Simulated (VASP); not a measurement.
## AgPt: single point with PBEsol

The system is AgPt.

```
CELL_PARAMETERS angstrom
1.41076 0.81450 4.36374
-1.41076 0.81450 4.36374
0.00000 -1.62900 4.36374
ATOMIC_POSITIONS crystal
Ag 0.00000 0.00000 0.00000
Pt 0.50000 0.50000 0.50000
```

The cell comes from a database or a generator and needn't be the stable form of this composition.

The cell isn't the ideal one: strained and moved within a subgroup.

```
Program             : VASP 6.6.1
Task                : single point
Functional          : PBEsol
Potentials or basis : VASP PAW PBE potentials, release 64 (Ag, Pt)
Cutoff              : 520 eV
k mesh              : 18 × 18 × 18
Occupations         : gaussian, width 0.1 eV
Spin                : no spin polarisation
```

The pressure is 8.5 GPa. The band gap on the k mesh is none (metal or under the smearing width).

Stress tensor (GPa, compression positive):
```
 2.75  0.00  0.00
 0.00  2.75  0.00
 0.00  0.00 19.99
```

Levels at points of the mesh, in eV from the Fermi level:
```
           k point  band 8  band 9  band 10  band 11  band 12  band 13  band 14  band 15
(0.00, 0.00, 0.00)   -2.28   -2.28    -0.37    -0.37     0.26     6.48    14.59    15.88
(0.50, 0.00, 0.00)   -2.56   -1.83     0.33     1.56     3.16     7.39     7.97    13.17
(0.50, 0.50, 0.00)   -0.46   -0.42    -0.12     0.38     2.01     5.33     9.09    11.05
(0.50, 0.50, 0.50)   -3.44   -3.01    -3.01    -1.10    -1.10    13.66    14.82    15.99
```

It took 6.8 min on 1 thread of AMD EPYC 9R45 (Zen 5) (shared host), peak memory 0.45 GiB.

Caveat: the PAW data sets were made with another functional, which shifts forces and pressure a little. The run has no spin-orbit coupling, so splittings on Pt are missing.
